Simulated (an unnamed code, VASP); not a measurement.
**Cross-check of Si2Ni between VASP and the unnamed code**

Wanted: the spread between two codes on one cell, functional and k mesh. The cell is taken from a series of runs on this material, whose earlier steps may have relaxed, scaled, displaced or heated it; both programs get it as it stands.

Calculated with the unnamed code; plane waves, with VASP 6.6.1 beside it; PBEsol.

### Step 1. The starting structure

Symmetry: R-3m, No. 166, trigonal system. Conventional cell: a = 3.659 Å, b = 3.659 Å, c = 9.706 Å, α = 90.00°, β = 90.00°, γ = 120.00°. Nearest to Si lie 4 Ni at 2.29 to 2.36 Å. Nearest to Ni lie 8 Si at 2.29 to 2.36 Å. Farther neighbours are not listed.

### Step 2. VASP: zone-centre phonons, PBEsol

Second derivatives magnify differences that forces hide, and they need a tight electronic threshold.

Lines of VASP's logs that name or quote its potential files are left out.

Input file INCAR:

```
SYSTEM = Si2Ni
PREC = Accurate
ENCUT = 600
EDIFF = 1E-08
NELM = 120
ISMEAR = 1
SIGMA = 0.2
LREAL = .FALSE.
ALGO = Normal
GGA = PS
NBANDS = 15
LASPH = .TRUE.
LORBIT = 11
LWAVE = .FALSE.
LCHARG = .FALSE.
ISIF = 2
IBRION = 8
GGA_COMPAT = .FALSE.
KPAR = 2
```

Input file POSCAR:

```
Si2Ni
1.0
    0.1432881286      2.7302900785      2.7302900785
    2.7302900785      0.1432881286      2.7302900785
    2.7302900785      2.7302900785      0.1432881286
Si Ni
2 1
Direct
    0.2431684654      0.2431684654      0.2431684654
    0.7568315346      0.7568315346      0.7568315346
    0.0000000000      0.0000000000      0.0000000000
```

Input file KPOINTS:

```
Automatic mesh
0
Gamma
16 16 16
0 0 0
```

The projector-augmented-wave data sets are Si and Ni (PBE family, release 64).

Launch:

```
mpirun -np 2 vasp_std
```

Numbers of over 12 decimals in the logs are rounded to 6 here.

What it wrote:

```text
[banner, memory and clock lines left out]
running    2 mpi-ranks, on    1 nodes
 distrk:  each k-point on    1 cores,    2 groups
 distr:  one band on    1 cores,    1 groups

 POSCAR found type information on POSCAR SiNi
 POSCAR found :  2 types and       3 ions
|                                                                             |
|               ----> ADVICE to this user running VASP <----                  |
|                                                                             |
|     You enforced a specific xc type in the INCAR file but a different       |
|     [... a line on the potential file left out ...]
|     I HOPE YOU KNOW WHAT YOU ARE DOING!                                     |
|                                                                             |

 LDA part: xc-table for (Slater+PW92), standard interpolation
 POSCAR, INCAR and KPOINTS ok, starting setup
 FFT: planning ... GRIDC
 FFT: planning ... GRID_SOFT
 FFT: planning ... GRID
 WAVECAR not read
 entering main loop
       N       E                     dE             d eps       ncg     rms          rms(c)
DAV:   1     0.727027969376E+02    0.72703E+02   -0.86795E+03 12526   0.140E+03
DAV:   2    -0.170209783191E+02   -0.89724E+02   -0.82830E+02 13336   0.246E+02
DAV:   3    -0.211319634140E+02   -0.41110E+01   -0.40231E+01 16473   0.567E+01
DAV:   4    -0.212005601098E+02   -0.68597E-01   -0.68506E-01 14545   0.681E+00
DAV:   5    -0.212022846643E+02   -0.17246E-02   -0.17244E-02 16763   0.116E+00    0.177E+01
DAV:   6    -0.256663381590E+02   -0.44641E+01   -0.45327E+01 13592   0.166E+02    0.248E+01
DAV:   7    -0.189804664602E+02    0.66859E+01   -0.14002E+01 15670   0.104E+02    0.390E+00
DAV:   8    -0.189215249731E+02    0.58941E-01   -0.18552E+00 18455   0.214E+01    0.284E+00
DAV:   9    -0.188658550217E+02    0.55670E-01   -0.28045E-01 15365   0.107E+01    0.698E-01
DAV:  10    -0.188626200536E+02    0.32350E-02   -0.12560E-02 16883   0.246E+00    0.280E-01
DAV:  11    -0.188624917761E+02    0.12828E-03   -0.11279E-03 17772   0.280E-01    0.728E-02
DAV:  12    -0.188625076962E+02   -0.15920E-04   -0.39087E-05 16009   0.687E-02    0.238E-02
DAV:  13    -0.188625017235E+02    0.59727E-05   -0.11670E-05 16930   0.878E-02    0.507E-03
DAV:  14    -0.188625015225E+02    0.20104E-06   -0.17131E-06 17189   0.121E-02    0.166E-03
DAV:  15    -0.188625015126E+02    0.98569E-08   -0.10596E-07 16949   0.333E-03    0.512E-04
DAV:  16    -0.188625015419E+02   -0.29258E-07   -0.91578E-09 10058   0.127E-03    0.337E-04
DAV:  17    -0.188625015360E+02    0.58310E-08   -0.39288E-09  8089   0.151E-03
   1 F= -.18862502E+02 E0= -.18862535E+02  d E =0.100630E-03
 Linear response reoptimize wavefunctions to high precision
DAV:   1    -0.188625015362E+02   -0.19691E-09   -0.11336E-09  9349   0.316E-04
DAV:   2    -0.188625015362E+02   -0.17963E-10   -0.12628E-10  7557   0.126E-04
 Linear response DOF=           2
 Linear response progress:
  Degree of freedom:   1/  2
       N       E                     dE             d eps       ncg     rms          rms(c)
RMM:   1    -0.203030203965E-01   -0.20303E-01    0.29986E-02 82463   0.125E+00
RMM:   2    -0.177797883027E-01    0.25232E-02   -0.11919E-03 49139   0.541E-01    0.991E-02
RMM:   3    -0.179508059438E-01   -0.17102E-03   -0.44955E-04 55338   0.158E-01    0.563E-02
RMM:   4    -0.180947607370E-01   -0.14395E-03   -0.11305E-04 45506   0.131E-01    0.511E-02
RMM:   5    -0.181135293684E-01   -0.18769E-04   -0.42860E-05 45779   0.867E-02    0.753E-03
RMM:   6    -0.181048497647E-01    0.86796E-05   -0.57876E-06 57860   0.168E-02    0.387E-03
RMM:   7    -0.180920119822E-01    0.12838E-04   -0.75646E-07 55938   0.683E-03    0.106E-03
RMM:   8    -0.180982372744E-01   -0.62253E-05    0.95552E-09 54402   0.268E-03    0.388E-04
RMM:   9    -0.180975659250E-01    0.67135E-06   -0.34334E-08 59464   0.895E-04    0.106E-04
RMM:  10    -0.180973149364E-01    0.25099E-06    0.23938E-10 60182   0.259E-04    0.333E-05
RMM:  11    -0.180974536678E-01   -0.13873E-06    0.57518E-09 58437   0.932E-05    0.106E-05
RMM:  12    -0.180974577925E-01   -0.41247E-08    0.16215E-09 61577   0.321E-05    0.644E-06
 first order change of Fermi-energy   0.19829E+00
 force on displaced ion       1 direction 1 :  -9.622   1.047   1.047
 Linear response progress:
  Degree of freedom:   2/  2
       N       E                     dE             d eps       ncg     rms          rms(c)
RMM:   1    -0.192166768454E+00   -0.19217E+00   -0.10778E-01 51587   0.257E+00
RMM:   2    -0.188219701729E+00    0.39471E-02   -0.24750E-03 46725   0.635E-01    0.213E-01
RMM:   3    -0.188015207410E+00    0.20449E-03   -0.34183E-04 52316   0.143E-01    0.126E-01
RMM:   4    -0.188647911726E+00   -0.63270E-03   -0.39725E-04 55977   0.141E-01    0.799E-03
RMM:   5    -0.188606166368E+00    0.41745E-04   -0.70837E-06 57400   0.266E-02    0.488E-03
RMM:   6    -0.188600875083E+00    0.52913E-05   -0.70857E-07 51252   0.953E-03    0.386E-03
RMM:   7    -0.188590903042E+00    0.99720E-05   -0.26933E-07 53530   0.609E-03    0.809E-04
RMM:   8    -0.188582027919E+00    0.88751E-05   -0.39773E-08 59128   0.152E-03    0.251E-04
RMM:   9    -0.188580451284E+00    0.15766E-05   -0.19239E-09 58350   0.363E-04    0.777E-05
RMM:  10    -0.188579427260E+00    0.10240E-05   -0.32903E-10 59981   0.101E-04    0.199E-05
RMM:  11    -0.188579355079E+00    0.72181E-07   -0.37494E-10 60273   0.359E-05    0.570E-06
RMM:  12    -0.188579287157E+00    0.67922E-07   -0.42508E-10 60384   0.172E-05    0.180E-06
RMM:  13    -0.188579300107E+00   -0.12950E-07   -0.41569E-10 60516   0.945E-06    0.668E-07
RMM:  14    -0.188579297427E+00    0.26796E-08   -0.22603E-10 52212   0.652E-06    0.140E-07
 first order change of Fermi-energy   0.40604E-03
 force on displaced ion       3 direction 1 : -11.928   1.288   1.288
 Linear response finished
```

Hardware: 2 MPI ranks of Intel Xeon Platinum 8488C (Sapphire Rapids), shared host.

From OUTCAR (step 2):

```text
ion  position               nearest neighbor table
   1  0.243  0.243  0.243-   3 2.29   3 2.29   3 2.29   3 2.36   2 2.58   2 2.58   2 2.58   2 2.74
                             2 2.74   2 2.74
   2  0.757  0.757  0.757-   3 2.29   3 2.29   3 2.29   3 2.36   1 2.58   1 2.58   1 2.58   1 2.74
                             1 2.74   1 2.74
   3  0.000  0.000  0.000-   2 2.29   2 2.29   2 2.29   1 2.29   1 2.29   1 2.29   2 2.36   1 2.36

  LATTYP: Found a trigonal (rhomboedric) cell.
 ALAT       =     3.8638710270
 COS(alpha) =     0.5517211295

 Subroutine GETGRP returns: Found 12 space group operations
 (whereof 12 operations were pure point group operations)

The static configuration has the point symmetry D_3d.

 Found    417 irreducible k-points:

   k-points           NKPTS =    417   k-points in BZ     NKDIM =    417   number of bands    NBANDS=     15

   dimension x,y,z NGX =    32 NGY =   32 NGZ =   32
   dimension x,y,z NGXF=    64 NGYF=   64 NGZF=   64

   ENCUT  =  600.0 eV  44.10 Ry    6.64 a.u.   7.72  7.72  7.72*2*pi/ulx,y,z

   NELECT =      18.0000    total number of electrons

 k-points in reciprocal lattice and weights: Automatic mesh
   0.00000000  0.00000000  0.00000000       0.000
   0.06250000  0.00000000 -0.00000000       0.001
   0.12500000  0.00000000 -0.00000000       0.001
   0.18750000  0.00000000  0.00000000       0.001
   0.25000000  0.00000000 -0.00000000       0.001
   0.31250000  0.00000000 -0.00000000       0.001
   0.37500000  0.00000000  0.00000000       0.001
   0.43750000  0.00000000  0.00000000       0.001
   0.50000000  0.00000000 -0.00000000       0.001
[...]
-0.43750000  0.50000000  0.43750000       0.001
   0.50000000  0.50000000  0.50000000       0.000

 average (electrostatic) potential at core
       1 -78.8856       2 -78.8856       3 -81.5820

  Total        1.8920195      1.8920195      1.8920195     -0.9371108     -0.9371108     -0.9371108
  in kB       80.8266837     80.8266837     80.8266837    -40.0331817    -40.0331817    -40.0331817
  external PRESSURE =      80.8266837 kB  Pullay stress =       0.0000000 kB

  energy-cutoff  :      600.00
  volume of cell :       37.50
      direct lattice vectors                 reciprocal lattice vectors
     0.143288129  2.730290078  2.730290078    -0.198215835  0.188331999  0.188331999
     2.730290078  0.143288129  2.730290078     0.188331999 -0.198215835  0.188331999
     2.730290078  2.730290078  0.143288129     0.188331999  0.188331999 -0.198215835

 POSITION                                       TOTAL-FORCE (eV/Angst)
 -----------------------------------------------------------------------------------
      1.36268      1.36268      1.36268        -0.003493     -0.003493     -0.003493
      4.24118      4.24118      4.24118         0.003493      0.003493      0.003493
      0.00000      0.00000      0.00000         0.000000     -0.000000      0.000000
 -----------------------------------------------------------------------------------
    total drift:                                0.000000      0.000000      0.000000

 Eigenvectors and eigenvalues of the dynamical matrix
 ----------------------------------------------------

   1 f  =   11.321330 THz    71.134013 2PiTHz  377.638912 cm-1    46.821237 meV
             X         Y         Z           dx          dy          dz
      1.362684  1.362684  1.362684     0.419054    0.134413   -0.553468
      4.241184  4.241184  4.241184    -0.419054   -0.134413    0.553468
      0.000000  0.000000  0.000000     0.000000   -0.000000   -0.000000

   2 f  =   11.321330 THz    71.134013 2PiTHz  377.638912 cm-1    46.821237 meV
             X         Y         Z           dx          dy          dz
      1.362684  1.362684  1.362684     0.397148   -0.561486    0.164337
      4.241184  4.241184  4.241184    -0.397148    0.561486   -0.164337
      0.000000  0.000000  0.000000    -0.000000    0.000000    0.000000

   3 f  =   10.608761 THz    66.656811 2PiTHz  353.870177 cm-1    43.874290 meV
             X         Y         Z           dx          dy          dz
      1.362684  1.362684  1.362684     0.159205   -0.409358    0.250153
      4.241184  4.241184  4.241184     0.159205   -0.409358    0.250153
      0.000000  0.000000  0.000000    -0.220252    0.566328   -0.346076

   4 f  =   10.608761 THz    66.656811 2PiTHz  353.870177 cm-1    43.874290 meV
             X         Y         Z           dx          dy          dz
      1.362684  1.362684  1.362684     0.380769   -0.052509   -0.328260
      4.241184  4.241184  4.241184     0.380769   -0.052509   -0.328260
      0.000000  0.000000  0.000000    -0.526776    0.072644    0.454132

   5 f  =    9.509818 THz    59.751948 2PiTHz  317.213378 cm-1    39.329429 meV
             X         Y         Z           dx          dy          dz
      1.362684  1.362684  1.362684    -0.408248   -0.408248   -0.408248
      4.241184  4.241184  4.241184     0.408248    0.408248    0.408248
      0.000000  0.000000  0.000000    -0.000000   -0.000000   -0.000000

   6 f  =    8.917158 THz    56.028156 2PiTHz  297.444372 cm-1    36.878385 meV
             X         Y         Z           dx          dy          dz
      1.362684  1.362684  1.362684    -0.291621   -0.291621   -0.291621
      4.241184  4.241184  4.241184    -0.291621   -0.291621   -0.291621
      0.000000  0.000000  0.000000     0.404039    0.404039    0.404039

   7 f/i=    0.000250 THz     0.001573 2PiTHz    0.008352 cm-1     0.001035 meV
             X         Y         Z           dx          dy          dz
      1.362684  1.362684  1.362684    -0.218440   -0.184829    0.403269
      4.241184  4.241184  4.241184    -0.218440   -0.184829    0.403269
      0.000000  0.000000  0.000000    -0.315790   -0.267199    0.582988

   8 f/i=    0.000250 THz     0.001573 2PiTHz    0.008352 cm-1     0.001035 meV
             X         Y         Z           dx          dy          dz
      1.362684  1.362684  1.362684    -0.339538    0.358944   -0.019406
      4.241184  4.241184  4.241184    -0.339538    0.358944   -0.019406
      0.000000  0.000000  0.000000    -0.490856    0.518910   -0.028054

   9 f/i=    0.006358 THz     0.039949 2PiTHz    0.212085 cm-1     0.026295 meV
             X         Y         Z           dx          dy          dz
      1.362684  1.362684  1.362684     0.285699    0.285699    0.285699
      4.241184  4.241184  4.241184     0.285699    0.285699    0.285699
      0.000000  0.000000  0.000000     0.412414    0.412414    0.412414

 ELASTIC MODULI CONTR FROM IONIC RELAXATION (kBar)
 Direction    XX          YY          ZZ          XY          YZ          ZX
 --------------------------------------------------------------------------------
 XX          -6.1837      2.4779      2.4779     31.7940    -37.0806     31.0205
 YY           2.4779     -6.1837      2.4779     31.0205     31.7940    -37.0806
 ZZ           2.4779      2.4779     -6.1837    -37.0806     31.0205     31.7940
 XY          31.7940     31.0205    -37.0806   -540.8380      0.7532      0.7532
 YZ         -37.0806     31.7940     31.0205      0.7532   -540.8380      0.7532
 ZX          31.0205    -37.0806     31.7940      0.7532      0.7532   -540.8380
 --------------------------------------------------------------------------------
```

This run has no spin polarisation, so a moment on Ni, if there is one, isn't seen.

(Continued in part 2 of 2.)

[Lines on the potential files, build, host, timing and source positions are cut from VASP's logs without a mark.]

[Logs are printed without paths, hosts, clocks, repeated set-up lines and the standing remarks that a program may print on its own settings, such as how far it seeks lower states.]

[Hosts, paths, dates, database ids (printed as entryN), source tags and the programs' standing remarks are cut or masked in the printed files.]

[VASP runs that did not converge can be left out without a line of their own.]
